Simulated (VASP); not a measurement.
# Mg24AsH47 (a cell with a defect) in VASP: single point with HSE06

Aim: the single point of Mg24AsH47 (a cell with a defect) with HSE06.

Program: VASP 6.6.1. These are calculated values, not measurements. Logs are shortened: lines on timing, memory, paths and dates and some standing lists are left out, and cuts for length are marked.

### Step 1. The cell of the first run

The cell holds a defect, 72 atoms: a = 8.954 Å, b = 8.954 Å, c = 9.023 Å, α = 90.00°, β = 90.00°, γ = 90.00°.

### Step 2. Single point, HSE06, collinear spin, zero start

The input, POSCAR:

```
Mg24AsH47
1.0
    8.9538920200      0.0000000000      0.0000000000
    0.0000000000      8.9538920200      0.0000000000
    0.0000000000      0.0000000000      9.0228971400
Mg H As
24 47 1
Direct
    0.2579073363      0.2425626045      0.1648865614
   -0.0012054914      0.0084151577     -0.0005205645
    0.2553595980      0.2441519657      0.4997459745
   -0.0020978428     -0.0012627420      0.3277025756
    0.2579716811      0.2423971988      0.8345281577
   -0.0028160534     -0.0002067633      0.6712160883
    0.2495442111      0.7533180933      0.1693604482
    0.0044826103      0.4995004959     -0.0006260556
    0.2355612318      0.7882633599      0.4999530473
    0.0229049635      0.5087325779      0.3383112268
    0.2492815554      0.7536987786      0.8304730801
    0.0234447869      0.5084018734      0.6602787470
    0.7506129288      0.2524113389      0.1655970136
    0.5072200480     -0.0148440079     -0.0005098260
    0.7966889666      0.2774036794      0.4993679987
    0.5011018367      0.0166287285      0.3301384524
    0.7502366375      0.2527048874      0.8332085264
    0.5017168373      0.0156184874      0.6688442013
    0.7522874618      0.7437181958      0.1676203836
    0.4943531139      0.5069238134     -0.0007628451
    0.7413930170      0.7464457420      0.4993834386
    0.5052989857      0.4740840256      0.3287218925
    0.7525538832      0.7435450637      0.8311937212
    0.5043007313      0.4746531540      0.6696735193
    0.3553344347      0.3417246457     -0.0003297775
    0.3945604554      0.0744749424      0.1523038204
    0.1453084794      0.1666785247     -0.0004376478
    0.1135458601      0.4097633863      0.1663462284
    0.4028412832      0.2782125088      0.3103496932
    0.3925764519      0.0828979014      0.4999637202
    0.1497967426      0.1581938469      0.3322528888
    0.0185416255      0.3534747178      0.4993082810
    0.4019668316      0.2793844382      0.6888448861
    0.3950292818      0.0746152476      0.8462706572
    0.1494386553      0.1585521021      0.6670602972
    0.1139959884      0.4099528760      0.8324622582
    0.3557188639      0.8341900654     -0.0003426590
    0.3982471643      0.5931487125      0.1649484250
    0.1515228095      0.6573834795     -0.0001897677
    0.1091772472      0.9264996506      0.1571528751
    0.3461318929      0.8593601752      0.3307608366
    0.0993727606      0.7166454196      0.3111705578
    0.0965641977      0.9326160845      0.4999169197
    0.3466682897      0.8587089257      0.6687151885
    0.3975560618      0.5929537210      0.8335652039
    0.1004277313      0.7154724802      0.6880614730
    0.1086364804      0.9264250041      0.8413411781
    0.8574973732      0.3411656860     -0.0006147207
    0.9014084648      0.1013683621      0.1659677340
    0.6533523637      0.1494605017     -0.0005676071
    0.6065912014      0.4085232861      0.1545428134
    0.8449687742      0.3669477688      0.3138965882
    0.8978457500      0.0916891582      0.4992636455
    0.6630819033      0.1552037935      0.3344926658
    0.6208129434      0.4007869946      0.4995639470
    0.8452986606      0.3666220900      0.6848932315
    0.9010371650      0.1015520045      0.8332764504
    0.6628060130      0.1551834124      0.6644724792
    0.6063517591      0.4088877378      0.8437694380
    0.8494165589      0.8481388810     -0.0005579207
    0.9007487349      0.5914740382      0.1628168981
    0.6484204361      0.6583518526     -0.0006718866
    0.6026311422      0.8993421962      0.1706247337
    0.8431750403      0.8495967744      0.3327356796
    0.9034131916      0.6010109888      0.4995179469
    0.6465888948      0.6474104822      0.3319687215
    0.5934488931      0.9041963562      0.4992905572
    0.8434484078      0.8495227273      0.6661376722
    0.9008990518      0.5913046726      0.8358755088
    0.6463533134      0.6476116868      0.6667875350
    0.6029135755      0.8991748125      0.8285272335
    0.2855294640      0.5215794258      0.4982013966
```

The input, INCAR.step1:

```
PREC     = Accurate       # precision mode
ENCUT    = 520            # plane-wave cutoff, eV
EDIFF    = 1E-5           # SCF threshold, eV
ISMEAR   = -1             # smearing method
SIGMA    = 0.01           # smearing width, eV
LREAL    = Auto         
LASPH    = True           # aspherical terms in the spheres
NELM     = 150            # most SCF steps
ALGO     = Normal         # electronic algorithm
ISIF     = 2              # what is computed and relaxed
LWAVE    = True           # write WAVECAR
LCHARG   = False          # write CHGCAR
ISPIN    = 2              # spin polarisation
MAGMOM   = 0 0 0 0 0 0 0 0 0 0 0 0 0 0 0 0 0 0 0 0 0 0 0 0 0 0 0 0 0 0 0 0 0 0 0 0 0 0 0 0 0 0 0 0 0 0 0 0 0 0 0 0 0 0 0 0 0 0 0 0 0 0 0 0 0 0 0 0 0 0 0 0 # initial moments
LORBIT   = 11             # projections on sites
NUPDOWN  = 0.0            # fixed moment
GGA      = PE             # functional
NELECT   = 102.0        
NBANDS   = 96             # bands
LUSENCCL = False
```

The input, INCAR.step2:

```
PREC     = Accurate       # precision mode
ENCUT    = 520            # plane-wave cutoff, eV
EDIFF    = 1E-6           # SCF threshold, eV
ISMEAR   = -1             # smearing method
SIGMA    = 0.01           # smearing width, eV
LREAL    = Auto         
LASPH    = True           # aspherical terms in the spheres
NELM     = 150            # most SCF steps
ALGO     = Normal         # electronic algorithm
ISIF     = 2              # what is computed and relaxed
LWAVE    = False          # write WAVECAR
LCHARG   = False          # write CHGCAR
ISPIN    = 2              # spin polarisation
MAGMOM   = 0 0 0 0 0 0 0 0 0 0 0 0 0 0 0 0 0 0 0 0 0 0 0 0 0 0 0 0 0 0 0 0 0 0 0 0 0 0 0 0 0 0 0 0 0 0 0 0 0 0 0 0 0 0 0 0 0 0 0 0 0 0 0 0 0 0 0 0 0 0 0 0 # initial moments
LORBIT   = 11             # projections on sites
NUPDOWN  = 0.0            # fixed moment
GGA      = PE             # functional
LHFCALC  = True           # exact exchange
HFSCREEN = 0.2079         # screening, 1/A
PRECFOCK = Fast         
ISTART   = 1            
NELECT   = 102.0        
NBANDS   = 96             # bands
LUSENCCL = False
```

The input, KPOINTS:

```
Automatic mesh
0
Gamma
  1 1 1
```

Potentials or basis: VASP PAW PBE potentials, release 64 (Mg, H, As).

Run with:

```console
> cat potpaw_PBE.64/Mg/POTCAR potpaw_PBE.64/H/POTCAR potpaw_PBE.64/As/POTCAR > POTCAR
> cp INCAR.step1 INCAR
> mpirun -np 1 vasp_gam > vasp.out
> cp INCAR.step2 INCAR
> mpirun -np 1 vasp_gam > vasp.out
```

OUTCAR:

```text
PREC = Accurate
   ENCUT = 520
   EDIFF = 1E-6
   ISMEAR = -1
   LREAL = Auto
   LASPH = True
   NELM = 150
   ISIF = 2
   ISPIN = 2
   LORBIT = 11
   NUPDOWN = 0.0
   GGA = PE
   LHFCALC = True
   HFSCREEN = 0.2079
   PRECFOCK = Fast
   ISTART = 1
   NELECT = 102.0

 ion  position               nearest neighbor table
   1  0.258  0.243  0.165-  29 1.87  27 1.92  25 1.94  26 1.94  31 1.95  28 1.98   5 2.98   3 3.02
                            16 3.33  22 3.37   2 3.46  20 3.51   4 3.51  14 3.54  10 3.54   8 3.56
   2  0.999  0.008  0.999-  40 1.88  47 1.88  49 1.93  57 1.93  27 1.93  60 1.96   4 2.96   6 2.96
                            13 3.46  17 3.46   5 3.46   1 3.46  11 3.54   7 3.55  19 3.58  23 3.58
   3  0.255  0.244  0.500-  30 1.90  35 1.94  31 1.94  33 2.18  29 2.18  72 2.50   5 3.02   1 3.02
                            16 3.37  18 3.37  24 3.40  22 3.41  12 3.47  10 3.47   6 3.54   4 3.54
   4  0.998  0.999  0.328-  43 1.88  64 1.92  49 1.93  40 1.94  31 1.97  53 1.97   2 2.96   6 3.10
                             9 3.24  15 3.45   7 3.46  19 3.48  13 3.49   1 3.51   3 3.54  21 3.57
   5  0.258  0.242  0.835-  33 1.87  27 1.92  25 1.94  34 1.94  35 1.95  36 1.98   1 2.98   3 3.02
                            18 3.33  24 3.38   2 3.46  20 3.51   6 3.51  14 3.54  12 3.54   8 3.56
   6  0.997  1.000  0.671-  43 1.88  68 1.93  57 1.93  47 1.95  53 1.97  35 1.97   2 2.96   4 3.10
                             9 3.25  15 3.44  11 3.47  23 3.49  17 3.49   5 3.51   3 3.54  21 3.58
   7  0.250  0.753  0.169-  42 1.88  41 1.94  37 1.94  38 1.96  39 1.96  40 2.00   9 3.00  11 3.06
                            10 3.35   4 3.46  14 3.46  20 3.47   8 3.51   2 3.55  16 3.57
   8  0.004  0.500  0.999-  69 1.93  61 1.93  39 1.93  48 1.93  28 1.97  36 1.97  10 3.06  12 3.07
                            23 3.49  19 3.49  11 3.51  13 3.51  17 3.51   7 3.51   5 3.56   1 3.56
   9  0.236  0.788  0.500-  43 1.79  44 1.93  41 1.93  46 2.18  42 2.19  72 2.43  11 3.00   7 3.00
[... 76 lines left out ...]
  70  0.646  0.648  0.667-  21 1.95  23 1.96  24 2.00
  71  0.603  0.899  0.829-  14 1.93  23 1.93  18 2.00
  72  0.286  0.522  0.498-   9 2.43   3 2.50  22 2.53  24 2.53  10 2.76  12 2.77

  LATTYP: Found a simple tetragonal cell.
 ALAT       =     8.9538920200
 C/A-ratio  =     1.0077067179

  Lattice vectors:

 A1 = (   8.9538920200,   0.0000000000,   0.0000000000)
 A2 = (   0.0000000000,   8.9538920200,   0.0000000000)
 A3 = (   0.0000000000,   0.0000000000,   9.0228971400)

Analysis of symmetry for initial positions (statically):
=====================================================================
 Subroutine PRICEL returns:
 Original cell was already a primitive cell.

 Routine SETGRP: Setting up the symmetry group for a
 simple tetragonal supercell.

 Subroutine GETGRP returns: Found  1 space group operations
 (whereof  1 operations were pure point group operations)
 out of a pool of 16 trial point group operations.

The static configuration has the point symmetry C_1 .

Analysis of symmetry for dynamics (positions and initial velocities):
[... 303 lines left out ...]
 fundamental gap:      3.7593444215
 Fermi energy:         1.1303714579

 spin component 1

 k-point     1 :       0.0000    0.0000    0.0000
  band No.  band energies     occupation
      1      -9.7184      1.00000
      2      -8.1184      1.00000
      3      -6.7527      1.00000
      4      -6.6502      1.00000
      5      -6.5742      1.00000
      6      -6.5422      1.00000
[... 55 lines left out ...]
     62       5.3160      0.00000
     63       5.3597      0.00000
 Fermi energy:         1.1303714579

 spin component 2

 k-point     1 :       0.0000    0.0000    0.0000
  band No.  band energies     occupation
      1      -9.7184      1.00000
      2      -8.1184      1.00000
      3      -6.7527      1.00000
      4      -6.6502      1.00000
      5      -6.5742      1.00000
      6      -6.5422      1.00000
[... 55 lines left out ...]
     62       5.3160      0.00000
     63       5.3597      0.00000
 [bands above 63 left out]

------------------------ aborting loop because EDIFF is reached ----------------------------------------

  FORCE on cell =-STRESS in cart. coord.  units (eV):
  Direction    XX          YY          ZZ          XY          YZ          ZX
  --------------------------------------------------------------------------------------
  -------------------------------------------------------------------------------------
  Total       12.0058932     16.8607075     14.9355141     -4.1206115      0.0051591     -0.0332485
  in kB       26.5910414     37.3436414     33.0796607     -9.1264638      0.0114266     -0.0736399
  external PRESSURE =      32.3381145 kB  Pullay stress =       0.0000000 kB

 VOLUME and BASIS-vectors are now :
 -----------------------------------------------------------------------------
  energy-cutoff  :      520.00
  volume of cell :      723.39
      direct lattice vectors                 reciprocal lattice vectors
     8.953892020  0.000000000  0.000000000     0.111683277  0.000000000  0.000000000
     0.000000000  8.953892020  0.000000000     0.000000000  0.111683277  0.000000000
     0.000000000  0.000000000  9.022897140     0.000000000  0.000000000  0.110829148

 POSITION                                       TOTAL-FORCE (eV/Angst)
 -----------------------------------------------------------------------------------
      2.30927      2.17188      1.48775         0.018025     -0.008541      0.000524
      8.94310      0.07535      9.01820         0.033718     -0.001894      0.000623
      2.28646      2.18611      4.50916         0.007133     -0.012011     -0.000148
      8.93511      8.94259      2.95683         0.003082      0.010026      0.005994
      2.30985      2.17040      7.52986         0.018445     -0.007343     -0.002119
      8.92868      8.95204      6.05631         0.004056      0.008081     -0.007559
[... 64 lines left out ...]
      5.39842      8.05111      7.47572         0.001156      0.009022      0.024967
      2.55660      4.67017      4.49522         0.073189      0.017861      0.001834
 -----------------------------------------------------------------------------------
    total drift:                               -0.030729      0.011997      0.011976

  FREE ENERGIE OF THE ION-ELECTRON SYSTEM (eV)
  ---------------------------------------------------
  free  energy   TOTEN  =      -234.2980295066 eV

  energy  without entropy=     -234.2980295066  energy(sigma->0) =     -234.29802951

 total charge

# of ion       s       p       d       tot
------------------------------------------
    1        0.152   0.162   0.044   0.358
    2        0.154   0.168   0.046   0.368
    3        0.152   0.154   0.046   0.352
    4        0.146   0.156   0.044   0.346
    5        0.152   0.162   0.044   0.359
    6        0.146   0.156   0.044   0.347
[... 64 lines left out ...]
   71        0.580   0.002   0.000   0.582
   72        1.221   1.842   0.010   3.074
--------------------------------------------------
tot         32.030   5.754   1.067  38.851

 magnetization (x)

# of ion       s       p       d       tot
------------------------------------------
    1       -0.000  -0.000  -0.000  -0.000
    2       -0.000  -0.000  -0.000  -0.000
    3        0.000   0.000   0.000   0.000
    4       -0.000   0.000   0.000  -0.000
    5       -0.000  -0.000  -0.000  -0.000
    6       -0.000   0.000  -0.000  -0.000
[... 64 lines left out ...]
   71       -0.000   0.000   0.000  -0.000
   72       -0.000  -0.000  -0.000  -0.000
--------------------------------------------------
tot          0.000  -0.000   0.000   0.000
```

Wall time 5.3 min (1 × NVIDIA H100 80GB with 1 thread of Intel Xeon Platinum 8481C at 2.70GHz (Sapphire Rapids), shared host); peak memory 1.6 GiB.

What came out:

```yaml
Free_energy: -234.2980 eV
Largest_force: 0.085 eV/Å
Net_moment: 0.00 μB per cell
Valence_electrons_inside_the_program's_atomic_spheres: Mg 0.36, 0.37, 0.35, 0.39, 0.33, 0.34 (each value once); H 0.58, 0.59, 0.57, 0.61 (each value once); As 3.07
```

Forces in eV/Å, atoms in the order of the input:
```
Mg   0.018 -0.009  0.001
Mg   0.034 -0.002  0.001
Mg   0.007 -0.012  0.000
Mg   0.003  0.010  0.006
Mg   0.018 -0.007 -0.002
Mg   0.004  0.008 -0.008
Mg  -0.018  0.005  0.004
Mg  -0.011  0.013  0.000
Mg  -0.012 -0.012  0.000
Mg  -0.014 -0.004  0.026
Mg  -0.018  0.002 -0.005
Mg  -0.014 -0.003 -0.026
Mg   0.022  0.025  0.012
Mg  -0.038  0.010  0.001
Mg   0.043  0.036  0.000
Mg  -0.002 -0.017  0.009
Mg   0.022  0.025 -0.013
Mg  -0.002 -0.015 -0.010
Mg  -0.002 -0.006  0.004
Mg   0.005 -0.006  0.001
Mg   0.006 -0.001  0.000
Mg  -0.013 -0.009 -0.005
Mg  -0.002 -0.006 -0.003
Mg  -0.013 -0.010  0.006
H    0.003 -0.017  0.000
H    0.033  0.004 -0.009
H    0.014  0.002 -0.001
H   -0.015  0.011  0.006
H   -0.043  0.036 -0.064
H    0.013  0.012 -0.001
H    0.019  0.013 -0.012
H   -0.058  0.035  0.001
H   -0.044  0.036  0.063
H    0.031  0.004  0.008
H    0.020  0.013  0.012
H   -0.016  0.011 -0.006
H   -0.001 -0.003 -0.001
H    0.013 -0.009 -0.035
H   -0.008  0.015 -0.001
H   -0.043  0.009 -0.013
H   -0.012 -0.021  0.003
H    0.060 -0.029 -0.053
H    0.009 -0.029 -0.001
H   -0.013 -0.019 -0.003
H    0.013 -0.009  0.035
H    0.059 -0.027  0.052
H   -0.040  0.009  0.014
H   -0.010 -0.005  0.000
H    0.001 -0.017 -0.001
H    0.008  0.006  0.001
H   -0.015  0.000  0.008
H   -0.032 -0.066 -0.027
H    0.004  0.028  0.002
H   -0.017 -0.015 -0.050
H   -0.003 -0.006 -0.001
H   -0.032 -0.066  0.028
H    0.002 -0.018  0.000
H   -0.017 -0.016  0.050
H   -0.014 -0.001 -0.008
H    0.003  0.000  0.001
H   -0.009  0.017 -0.028
H    0.009  0.009  0.000
H    0.002  0.009 -0.026
H   -0.006 -0.005 -0.009
H    0.002  0.017  0.000
H    0.017  0.014  0.008
H    0.014 -0.002  0.002
H   -0.007 -0.006  0.009
H   -0.010  0.018  0.029
H    0.017  0.015 -0.008
H    0.001  0.009  0.025
As   0.073  0.018  0.002
```

Caveat: the k points lie up to 0.70 Å⁻¹ apart; the cell carries a net charge on a neutralising background, which shifts energy and pressure; the cell is charged against a uniform background, so pressure and absolute levels hang on convention; the PAW data sets were made with another functional, which shifts forces and pressure a little; the total moment is fixed, so each spin has its own Fermi level.
